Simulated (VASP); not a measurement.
The system is AgAu.

```xyz
2
Lattice="2.9352 0.0000 0.0000 -1.4676 2.5419 0.0000 0.0000 0.0000 4.6969" Properties=species:S:1:pos:R:3 pbc="T T T"
Au    1.4676    0.8473    0.0000
Ag    0.0000    0.0000    2.3485
```

The cell comes from a database or a generator and needn't be the stable form of this composition.

* Program: VASP 6.6.1
* Task: relaxation of cell and atoms
* Functional: PBEsol
* Potentials or basis: VASP PAW PBE potentials, release 64 (Au, Ag)
* Cutoff: 600 eV
* k mesh: 8 × 8 × 6
* Occupations: fermi-dirac, width 0.05 eV
* Spin: no spin polarisation

At the start: pressure -4.9 GPa; volume 17.52 Å³/atom.

Task: How do energy, volume and symmetry change on relaxing?

Result: Over 11 steps the energy falls by 11.6 meV/atom and the volume is 16.83 Å³/atom (-3.9 %); space group P-6m2 (No. 187, to 0.05 Å).

Step by step:
```
step  energy change (eV)  largest force (eV/Å)  pressure (GPa)  volume (Å³)
   1              0.0000                0.0000           -4.94        35.04
   2              0.0013                0.0000            6.25        32.37
   3             -0.0225                0.0000            0.01        33.67
   4             -0.0225                0.0000            0.10        33.65
   5             -0.0231                0.0000            0.09        33.64
   6             -0.0230                0.0000            0.09        33.63
   7             -0.0231                0.0000            0.11        33.64
   8             -0.0231                0.0000            0.10        33.64
   9             -0.0231                0.0000            0.10        33.64
  10             -0.0231                0.0000           -0.09        33.68
  11             -0.0231                0.0000           -0.03        33.66
```

Final structure:
```cif
data_structure
_symmetry_space_group_name_H-M 'P 1'
_symmetry_Int_Tables_number 1
_cell_length_a 2.8861
_cell_length_b 2.8861
_cell_length_c 4.6663
_cell_angle_alpha 90.000
_cell_angle_beta 90.000
_cell_angle_gamma 120.000
_cell_volume 33.66
loop_
_atom_site_label
_atom_site_type_symbol
_atom_site_fract_x
_atom_site_fract_y
_atom_site_fract_z
_atom_site_occupancy
Au1 Au 0.66667 0.33333 0.00000 1
Ag1 Ag 0.00000 0.00000 0.50000 1
```

Caveat: the PAW data sets were made with another functional, which shifts forces and pressure a little.

The PBEsol cell relaxation behind this (2 atoms in its input) took 2.5 min of wall time on one MPI rank of AMD EPYC 7R43 (Zen 3). The command was `mpirun -np 1 vasp_std > vasp.out`. The host was shared with other jobs, which can slow a run.
